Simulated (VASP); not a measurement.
# BiAu2 (Fd-3m) in VASP: further runs

The runs below take BiAu2 through single point, with r2SCAN.

Everything below comes from runs of VASP 6.6.1. Logs are shortened: lines on timing, memory, paths and dates and some standing lists are left out, and cuts for length are marked.

## 1. The cell of the first run

It takes space group Fd-3m (No. 227, cubic). The conventional cell has a = 7.863 Å, b = 7.863 Å, c = 7.863 Å, α = 90.00°, β = 90.00°, γ = 90.00°. Bi (site symmetry -43m) has 12 Au at 3.26 Å and 4 Bi at 3.40 Å within 4.3 Å. Au (site symmetry -3m) has 6 Au at 2.78 Å and 6 Bi at 3.26 Å within 3.7 Å.

## 2. Single point, r2SCAN

Contents of POSCAR:

```
BiAu2
1.0
    0.0000000000      3.9312989000      3.9312989000
    3.9312989000      0.0000000000      3.9312989000
    3.9312989000      3.9312989000      0.0000000000
Bi Au
2 4
Direct
    0.0000000000      0.0000000000      0.0000000000
    0.2500000000      0.2500000000      0.2500000000
    0.6250000000      0.6250000000      0.6250000000
    0.1250000000      0.6250000000      0.6250000000
    0.6250000000      0.6250000000      0.1250000000
    0.6250000000      0.1250000000      0.6250000000
```

Contents of INCAR.step1:

```
PREC = Accurate ; ENCUT = 520
ISMEAR = -1 ; SIGMA = 0.1
LREAL = F ; LASPH = T
NELM = 60 ; NBANDS = 46
GGA = PE ; ALGO = Normal
EDIFF = 1E-4 ; LWAVE = T
LCHARG = F
```

Contents of INCAR.step2:

```
PREC = Accurate ; ENCUT = 520
EDIFF = 1E-6 ; ISMEAR = -1
SIGMA = 0.1 ; LREAL = F
LASPH = T ; NELM = 60
ALGO = Normal ; ISIF = 2
LWAVE = F ; LCHARG = F
METAGGA = R2SCAN ; LMIXTAU = T
NBANDS = 46 ; ISTART = 1
```

Contents of KPOINTS:

```
regular mesh
0
Gamma
  7 7 7
```

Potentials or basis: VASP PAW PBE potentials, release 64 (Bi_d, Au).

Command:

```console
cat potpaw_PBE.64/Bi_d/POTCAR potpaw_PBE.64/Au/POTCAR > POTCAR
cp INCAR.step1 INCAR
mpirun -np 1 vasp_std > vasp.out
cp INCAR.step2 INCAR
mpirun -np 1 vasp_std > vasp.out
```

OUTCAR:

```text
PREC = Accurate
   ENCUT = 520
   EDIFF = 1E-6
   ISMEAR = -1
   LREAL = F
   LASPH = T
   NELM = 60
   ISIF = 2
   METAGGA = R2SCAN
   ISTART = 1

 ion  position               nearest neighbor table
   1  0.000  0.000  0.000-   3 3.26   3 3.26   3 3.26   4 3.26   5 3.26   6 3.26   6 3.26   4 3.26
                             6 3.26   5 3.26   4 3.26   5 3.26   2 3.40   2 3.40   2 3.40   2 3.40
   2  0.250  0.250  0.250-   4 3.26   5 3.26   6 3.26   3 3.26   3 3.26   3 3.26   4 3.26   4 3.26
                             5 3.26   6 3.26   5 3.26   6 3.26   1 3.40   1 3.40   1 3.40   1 3.40
   3  0.625  0.625  0.625-   4 2.78   5 2.78   6 2.78   5 2.78   6 2.78   4 2.78   1 3.26   2 3.26
                             1 3.26   2 3.26   1 3.26   2 3.26
   4  0.125  0.625  0.625-   3 2.78   5 2.78   6 2.78   3 2.78   5 2.78   6 2.78   1 3.26   2 3.26
                             2 3.26   1 3.26   2 3.26   1 3.26
   5  0.625  0.625  0.125-   3 2.78   3 2.78   4 2.78   6 2.78   6 2.78   4 2.78   1 3.26   2 3.26
                             1 3.26   2 3.26   1 3.26   2 3.26
   6  0.625  0.125  0.625-   3 2.78   5 2.78   3 2.78   4 2.78   5 2.78   4 2.78   1 3.26   2 3.26
                             1 3.26   2 3.26   1 3.26   2 3.26

  LATTYP: Found a face centered cubic cell.
 ALAT       =     7.8625978000

  Lattice vectors:

 A1 = (   0.0000000000,   3.9312989000,   3.9312989000)
 A2 = (   3.9312989000,   0.0000000000,   3.9312989000)
 A3 = (   3.9312989000,   3.9312989000,   0.0000000000)

Analysis of symmetry for initial positions (statically):
=====================================================================
 Subroutine PRICEL returns:
 Original cell was already a primitive cell.

 Routine SETGRP: Setting up the symmetry group for a
 face centered cubic supercell.

 Subroutine GETGRP returns: Found 48 space group operations
 (whereof 24 operations were pure point group operations)
 out of a pool of 48 trial point group operations.

The static configuration has the point symmetry T_d .
 The point group associated with its full space group is O_h .

Analysis of symmetry for dynamics (positions and initial velocities):
=====================================================================
 Subroutine PRICEL returns:
 Original cell was already a primitive cell.

 Routine SETGRP: Setting up the symmetry group for a
 face centered cubic supercell.

 Subroutine GETGRP returns: Found 48 space group operations
 (whereof 24 operations were pure point group operations)
 out of a pool of 48 trial point group operations.

The dynamic configuration has the point symmetry T_d .
 The point group associated with its full space group is O_h .

 Subroutine INISYM returns: Found 48 space group operations
 (whereof 24 operations are pure point group operations),
 and found     1 'primitive' translations

----------------------------------------------------------------------------------------

                                     Primitive cell

  volume of cell :     121.5173

  direct lattice vectors                    reciprocal lattice vectors
     0.000000000  3.931298900  3.931298900    -0.127184428  0.127184428  0.127184428
     3.931298900  0.000000000  3.931298900     0.127184428 -0.127184428  0.127184428
     3.931298900  3.931298900  0.000000000     0.127184428  0.127184428 -0.127184428

  length of vectors
     5.559696222  5.559696222  5.559696222     0.220289890  0.220289890  0.220289890

  position of ions in fractional coordinates (direct lattice)
     0.000000000  0.000000000  0.000000000
     0.250000000  0.250000000  0.250000000
     0.625000000  0.625000000  0.625000000
     0.125000000  0.625000000  0.625000000
     0.625000000  0.625000000  0.125000000
     0.625000000  0.125000000  0.625000000

  ion indices of the primitive-cell ions
   primitive index   ion index
                 1           1
                 2           2
                 3           3
                 4           4
                 5           5
                 6           6

----------------------------------------------------------------------------------------

 KPOINTS: regular mesh

Automatic generation of k-mesh.
 Grid dimensions read from file:
 generate k-points for:    7    7    7

 Generating k-lattice:

  Cartesian coordinates                     Fractional coordinates (reciprocal lattice)
    -0.018169204  0.018169204  0.018169204     0.142857143  0.000000000  0.000000000
     0.018169204 -0.018169204  0.018169204     0.000000000  0.142857143  0.000000000
     0.018169204  0.018169204 -0.018169204     0.000000000  0.000000000  0.142857143

  Length of vectors
     0.031469984  0.031469984  0.031469984

  Shift w.r.t. Gamma in fractional coordinates (k-lattice)
     0.000000000  0.000000000  0.000000000

 Subroutine IBZKPT returns following result:
 ===========================================

 Found     20 irreducible k-points:

 Following reciprocal coordinates:
            Coordinates               Weight
  0.000000  0.000000  0.000000      1.000000
  0.142857  0.000000  0.000000      8.000000
  0.285714  0.000000  0.000000      8.000000
  0.428571  0.000000  0.000000      8.000000
  0.142857  0.142857  0.000000      6.000000
  0.285714  0.142857  0.000000     24.000000
[... 12 lines left out ...]
 -0.428571  0.428571  0.142857     24.000000
 -0.285714  0.428571  0.142857     24.000000
   k-points           NKPTS =     20   k-points in BZ     NKDIM =     20   number of bands    NBANDS=     46
   number of dos      NEDOS =    301   number of ions     NIONS =      6
   total plane-waves  NPLWV =  74088
   dimension x,y,z NGX =    42 NGY =   42 NGZ =   42
   dimension x,y,z NGXF=    84 NGYF=   84 NGZF=   84
   ions per type =               2   4
   NGX,Y,Z   is equivalent  to a cutoff of  12.56, 12.56, 12.56 a.u.
   NGXF,Y,Z  is equivalent  to a cutoff of  25.12, 25.12, 25.12 a.u.
 SYSTEM =  unknown system
   PREC   = accura    normal or accurate (medium, high low for compatibility)
   ISTART =      1    job   : 0-new  1-cont  2-samecut
   ICHARG =      0    charge: 1-file 2-atom 10-const
   ISPIN  =      1    spin polarized calculation?
   LNONCOLLINEAR =      F non collinear calculations
   LSORBIT =      F    spin-orbit coupling
   LASPH  =      T    aspherical Exc in radial PAW
   ENCUT  =  520.0 eV  38.22 Ry    6.18 a.u.  10.34 10.34 10.34*2*pi/ulx,y,z
   NELM   =     60;   NELMIN=  2; NELMDL=  0     # of ELM steps
   EDIFF  = 0.1E-05   stopping-criterion for ELM
   LREAL  =      F    real-space projection
   EDIFFG = 0.1E-04   stopping-criterion for IOM
   NSW    =      0    number of steps for IOM
   IBRION =     -1    ionic relax: 0-MD 1-quasi-New 2-CG
   NFREE  =      0    steps in history (QN), initial steepest desc. (CG)
   ISIF   =      2    stress and relaxation
   ISYM   =      2    0-nonsym 1-usesym 2-fastsym
   POTIM  = 0.5000    time-step for ionic-motion
   TEBEG  =    0.0;   TEEND  =   0.0 temperature during run
   PSTRESS=    0.0 pullay stress
   NELECT =      74.0000    total number of electrons
   NUPDOWN=      -1.0000    fix difference up-down
   EMIN   =  10.00;   EMAX   =-10.00  energy-range for DOS
   EFERMI =   0.00;   METHOD = LEGACY
   ISMEAR =    -1;   SIGMA  =   0.10  broadening in eV -4-tet -1-fermi 0-gaus
   EFERMI_NEDOS =   21; number of points for ismear=-14 and -15
   IALGO  =     38    algorithm
   IMIX   =      4    mixing-type and parameters
     AMIX     =   0.40;   BMIX     =  1.00
     AMIX_MAG =   1.60;   BMIX_MAG =  1.00
  volume/ion in A,a.u.               =      20.25       136.67
  Fermi-wavevector in a.u.,A,eV,Ry     =   1.387627  2.622234 26.198128  1.925508
  Thomas-Fermi vector in A             =   2.511830
   LORBIT       =      0    0 simple, 1 ext, 2 COOP (PROOUT), +10 PAW based schemes
   METAGGA = R2SCAN    functional components
   LHFCALC =     F    Hartree Fock is set to
   AEXX    =    0.0000 exact exchange contribution
   IVDW    =     0    specifies the selected vdW correction
   LEPSILON=     F    determine dielectric tensor
   LRPA    =     F    only Hartree local field effects (RPA)
 non-spin polarized calculation
  energy-cutoff  :      520.00
  volume of cell :      121.52
 maximum number of plane-waves:      3287
 NGX is ok and might be reduce to    42
   NGX = 21   NGY = 21   NGZ = 21

 number of electron      74.0000001 magnetization

 Free energy of the ion-electron system (eV)
  ---------------------------------------------------
  ext. energy  EPLUGINS =         0.00000000
  ---------------------------------------------------
  free energy    TOTEN  =      -319.12993903 eV

  energy without entropy =     -319.08747256  energy(sigma->0) =     -319.10870579

 E-fermi :   9.6488     XC(G=0): -12.8991

 val. band max:        9.5380786786   @ k =   0.1429   0.0000   0.0000
 cond. band min:       9.6661169834   @ k =   0.0000   0.0000   0.0000
 fundamental gap:      0.1280383048
 Fermi energy:         9.6488430148

 k-point     1 :       0.0000    0.0000    0.0000
  band No.  band energies     occupation
      1     -14.2818      2.00000
      2     -14.2818      2.00000
      3     -14.2818      2.00000
      4     -14.2601      2.00000
      5     -14.2601      2.00000
      6     -14.1760      2.00000
[... 38 lines left out ...]
     45      13.5104      0.00000
     46      17.8972      0.00000

 k-point     2 :       0.1429    0.0000    0.0000
  band No.  band energies     occupation
      1     -14.2852      2.00000
      2     -14.2852      2.00000
      3     -14.2795      2.00000
      4     -14.2556      2.00000
      5     -14.2555      2.00000
      6     -14.1819      2.00000
[... 38 lines left out ...]
     45      14.5317      0.00000
     46      16.8952      0.00000

 k-point     3 :       0.2857    0.0000    0.0000
  band No.  band energies     occupation
      1     -14.2895      2.00000
      2     -14.2895      2.00000
      3     -14.2751      2.00000
      4     -14.2489      2.00000
      5     -14.2489      2.00000
      6     -14.1893      2.00000
[... 822 lines left out ...]
     45      16.0110      0.00000
     46      16.9837      0.00000

 k-point    20 :      -0.2857    0.4286    0.1429
  band No.  band energies     occupation
      1     -14.3036      2.00000
      2     -14.2996      2.00000
      3     -14.2465      2.00000
      4     -14.2269      2.00000
      5     -14.2257      2.00000
      6     -14.2166      2.00000
[... 38 lines left out ...]
     45      16.2221      0.00000
     46      17.2555      0.00000

------------------------ aborting loop because EDIFF is reached ----------------------------------------

  FORCE on cell =-STRESS in cart. coord.  units (eV):
  Direction    XX          YY          ZZ          XY          YZ          ZX
  --------------------------------------------------------------------------------------
  -------------------------------------------------------------------------------------
  Total        6.2637327      6.2637327      6.2637327      0.0000000     -0.0000000      0.0000000
  in kB       82.5858438     82.5858438     82.5858438      0.0000000     -0.0000000      0.0000000
  external PRESSURE =      82.5858438 kB  Pullay stress =       0.0000000 kB

 VOLUME and BASIS-vectors are now :
 -----------------------------------------------------------------------------
  energy-cutoff  :      520.00
  volume of cell :      121.52
      direct lattice vectors                 reciprocal lattice vectors
     0.000000000  3.931298900  3.931298900    -0.127184428  0.127184428  0.127184428
     3.931298900  0.000000000  3.931298900     0.127184428 -0.127184428  0.127184428
     3.931298900  3.931298900  0.000000000     0.127184428  0.127184428 -0.127184428

 POSITION                                       TOTAL-FORCE (eV/Angst)
 -----------------------------------------------------------------------------------
      0.00000      0.00000      0.00000        -0.000000     -0.000000     -0.000000
      1.96565      1.96565      1.96565         0.000000      0.000000      0.000000
      4.91412      4.91412      4.91412         0.000000     -0.000000      0.000000
      4.91412      2.94847      2.94847         0.000000     -0.000000      0.000000
      2.94847      2.94847      4.91412         0.000000     -0.000000      0.000000
      2.94847      4.91412      2.94847         0.000000     -0.000000      0.000000
 -----------------------------------------------------------------------------------
    total drift:                                0.000000      0.000000      0.000000

  FREE ENERGIE OF THE ION-ELECTRON SYSTEM (eV)
  ---------------------------------------------------
  free  energy   TOTEN  =      -319.1299390315 eV

  energy  without entropy=     -319.0874725579  energy(sigma->0) =     -319.10870579
```

It took 3.2 min on 1 thread of Intel Xeon 6975P-C (Granite Rapids), shared host; peak memory 0.33 GiB.

Results:

```
Free energy            : -319.1299 eV
Pressure               : 8.3 GPa
Band gap on the k mesh : zero (bands 37 and 38 overlap by 1.54 eV)
```

Caveat: the cell stands under pressure; the PAW data sets were made with another functional, which shifts forces and pressure a little; spin-orbit coupling is left out, which moves the levels of the heavy elements.

## 3. Single point, r2SCAN

This run uses another cell than the first one, of 20.68 Å³/atom.

POSCAR: that of step 2 with these lines changed.

```diff
@@ -2,5 +2,5 @@
 1.0
-    0.0000000000      3.9312989000      3.9312989000
-    3.9312989000      0.0000000000      3.9312989000
-    3.9312989000      3.9312989000      0.0000000000
+    0.0000000000      3.9589850200      3.9589850200
+    3.9589850200      0.0000000000      3.9589850200
+    3.9589850200      3.9589850200      0.0000000000
 Bi Au
```

Contents of INCAR.step1:

```
SYSTEM = BiAu2
  PREC = Accurate
  ENCUT = 520
  ISMEAR = -1
  SIGMA = 0.1
  LREAL = .FALSE.
  LASPH = .TRUE.
  NELM = 100
  NBANDS = 46
  GGA = PE
  ALGO = Normal
  EDIFF = 1E-4
  LWAVE = .TRUE.
  LCHARG = .FALSE.
```

Contents of INCAR.step2:

```
SYSTEM = BiAu2
  PREC = Accurate
  ENCUT = 520
  EDIFF = 1E-7
  ISMEAR = -1
  SIGMA = 0.1
  LREAL = .FALSE.
  LASPH = .TRUE.
  NELM = 100
  ALGO = Normal
  ISIF = 2
  LWAVE = .FALSE.
  LCHARG = .TRUE.
  METAGGA = R2SCAN
  LMIXTAU = .TRUE.
  LELF = .TRUE.
  LVHAR = .TRUE.
  NBANDS = 46
  ISTART = 1
```

Contents of KPOINTS:

```
Automatic mesh
0
G
  7 7 7
  0 0 0
```

Potentials or basis: VASP PAW PBE potentials, release 64 (Bi_d, Au).

Command:

```console
cat potpaw_PBE.64/Bi_d/POTCAR potpaw_PBE.64/Au/POTCAR > POTCAR
cp INCAR.step1 INCAR
mpirun -np 1 vasp_std > vasp.out
cp INCAR.step2 INCAR
mpirun -np 1 vasp_std > vasp.out
```

It took 3.6 min on 1 thread of Intel Xeon 6975P-C (Granite Rapids), shared host; peak memory 0.33 GiB.

It converged, with:

| Quantity | Value |
| --- | --- |
| Free energy | -319.2395 eV |
| Pressure | 5.2 GPa |
| Band gap on the k mesh | zero (bands 37 and 38 overlap by 1.49 eV) |

Levels at points of the mesh, in eV from the Fermi level:
```csv
k point,band 35,band 36,band 37,band 38,band 39,band 40
"(0.00, 0.00, 0.00)",-1.77,-1.77,0.00,0.00,0.00,0.25
```

Caveat: the cell stands under pressure; the PAW data sets were made with another functional, which shifts forces and pressure a little; spin-orbit coupling is left out, which moves the levels of the heavy elements.

(Continued in part 2 of 2.)

The gap in the log of VASP goes by the Fermi energy; the results here count the filled bands.